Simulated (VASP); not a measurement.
ThGa2:

```
CELL_PARAMETERS angstrom
4.24900 0.00000 0.00000
-2.12450 3.67974 0.00000
0.00000 0.00000 4.25300
ATOMIC_POSITIONS crystal
Th 0.00000 0.00000 0.00000
Ga 0.66667 0.33333 0.50000
Ga 0.33333 0.66667 0.50000
```

```yaml
Program: VASP 6.6.1
Task: relaxation of cell and atoms
Functional: r2SCAN
Dispersion: D3(BJ)
Potentials_or_basis: VASP PAW PBE potentials, release 64 (Th, Ga_d)
Cutoff: 600 eV
k_mesh: 7 × 7 × 6
Occupations: methfessel-paxton, width 0.1 eV
Spin: no spin polarisation
```

At the start: pressure -1.9 GPa; volume 22.17 Å³/atom.

How do energy, volume and symmetry change on relaxing?

Over 5 steps the energy falls by 2.5 meV/atom and the volume is 21.78 Å³/atom (-1.7 %); space group P6/mmm (No. 191, to 0.05 Å).

The path:
| step | energy change (eV) | largest force (eV/Å) | pressure (GPa) | volume (Å³) |
| --- | --- | --- | --- | --- |
| 1 | 0.0000 | 0.0000 | -1.91 | 66.50 |
| 2 | 0.0022 | 0.0000 | 2.35 | 63.99 |
| 3 | -0.0074 | 0.0000 | 0.04 | 65.31 |
| 4 | -0.0073 | 0.0000 | -0.07 | 65.33 |
| 5 | -0.0074 | 0.0000 | 0.00 | 65.34 |

Final structure:
```
Th Ga
1.0
     4.21980    0.00000    0.00000
    -2.10990    3.65445    0.00000
     0.00000    0.00000    4.23687
Th Ga
1 2
Cartesian
  0.0000 0.0000 0.0000
  2.1099 1.2182 2.1184
  0.0000 2.4363 2.1184
```

Caveat: the PAW data sets were made with another functional, which shifts forces and pressure a little; pairwise dispersion overbinds metals, which lowers pressure and volume.

Timing: the r2SCAN+D3(BJ) cell relaxation behind this (3 atoms in its input) took 8.6 min on one MPI rank of Intel Xeon 6975P-C (Granite Rapids). Launch command: `mpirun -np 1 vasp_std > vasp.out`. The host was shared, so the time is rough.
